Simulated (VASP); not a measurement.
Below: the electronic bands of In2O3, space group R-3c.

Method: LDA; plane waves and PAW (In_d_GW, O_GW) (VASP 6.6.1). Run with PAW datasets (In_d_GW, O_GW), PAW release LDA 64, 4×4×4 k-mesh, ENCUT 440 eV, ISMEAR 0, SIGMA 0.01 eV.

The highest empty bands on the path are converged less tightly, to about 0.1 eV. The electronic bands at the labelled points (eV, zero at the valence-band top; v1 is the highest filled band, c1 the lowest empty one):

```csv
point,v4,v3,v2,v1,c1,c2,c3,c4
Γ,-0.28,-0.28,-0.05,-0.05,1.20,5.41,6.10,7.17
0.43 of the way,-0.36,-0.31,-0.19,-0.02,2.48,5.87,5.89,6.72
L,-0.78,-0.78,-0.07,-0.07,4.87,4.87,5.74,5.74
0.57 of the way,-0.33,-0.33,-0.13,-0.13,5.07,5.07,5.81,5.81
B1,-0.36,-0.36,-0.16,-0.16,5.48,5.48,5.80,5.80
jump to B,-0.36,-0.36,-0.16,-0.16,5.48,5.48,5.80,5.80
0.57 of the way,-0.51,-0.51,-0.22,-0.22,4.73,4.73,6.77,6.77
Z,-0.20,-0.20,-0.20,-0.20,4.32,4.32,7.03,7.03
0.57 of the way,-0.21,-0.21,-0.07,-0.07,2.33,5.32,6.26,7.22
Γ,-0.28,-0.28,-0.05,-0.05,1.20,5.41,6.10,7.17
0.57 of the way,-0.53,-0.16,-0.15,0.00,3.61,5.58,5.96,6.31
X,-0.46,-0.27,-0.22,-0.07,5.19,5.41,5.64,6.09
jump to Q,-0.46,-0.27,-0.22,-0.07,5.19,5.41,5.64,6.09
0.43 of the way,-0.54,-0.31,-0.15,-0.05,5.13,5.41,6.11,6.24
F,-0.56,-0.36,-0.09,-0.04,5.10,5.41,6.35,6.44
0.43 of the way,-0.53,-0.36,-0.14,-0.06,5.16,5.45,6.13,6.49
P1,-0.40,-0.39,-0.32,-0.11,5.36,5.53,5.64,6.48
0.57 of the way,-0.50,-0.39,-0.27,-0.18,4.64,4.64,6.80,6.90
Z,-0.20,-0.20,-0.20,-0.20,4.32,4.32,7.03,7.03
jump to L,-0.78,-0.78,-0.07,-0.07,4.87,4.87,5.74,5.74
0.43 of the way,-0.67,-0.31,-0.20,-0.12,4.98,5.09,5.59,6.06
P,-0.40,-0.39,-0.32,-0.11,5.36,5.53,5.64,6.48
```

Of the projections kept (In, O), the largest for each band there; the rest of the weight can lie on other orbitals:

```csv
point,v4,v3,v2,v1,c1,c2,c3,c4
Γ,O 0.90,O 0.90,O 0.84,O 0.84,In 0.63,In 0.72,In 0.69,In 0.51
L,O 0.83,O 0.83,O 0.89,O 0.89,O 0.54,O 0.54,In 0.68,In 0.68
B1,O 0.87,O 0.87,O 0.87,O 0.87,In 0.55,In 0.55,In 0.50,In 0.50
B,O 0.87,O 0.87,O 0.87,O 0.87,In 0.55,In 0.55,In 0.50,In 0.50
Z,O 0.88,O 0.88,O 0.88,O 0.88,O 0.52,O 0.52,In 0.62,In 0.62
Γ,O 0.90,O 0.90,O 0.84,O 0.84,In 0.63,In 0.72,In 0.69,In 0.51
```

Question: Describe the result.

The 88 valence electrons fill 44 bands exactly, which allows a gap. The path shows an indirect gap of 1.20 eV (valence top between Γ and L, conduction bottom at Γ). The least direct gap is 1.25 eV.

Run time: 12 min on 8 MPI ranks of AMD EPYC 7571, shared host (VASP, SCF and bands, LDA, In2O3, 10 atoms, k-mesh 4×4×4, cutoff 440 eV).

[Lines on the potential files, build, host, timing and source positions are cut from VASP's logs without a mark.]

[Logs are printed without paths, hosts, clocks, repeated set-up lines and the standing remarks that a program may print on its own settings, such as how far it seeks lower states.]

[Hosts, paths, dates, database ids (printed as entryN), source tags and the programs' standing remarks are cut or masked in the printed files.]

[Pressures printed for these runs are not shown converged in the cutoff: they can be off by several GPa and have the wrong sign.]

[In band tables of VASP the shares of atoms and orbitals are scaled to a sum of 1 inside the atoms' spheres.]
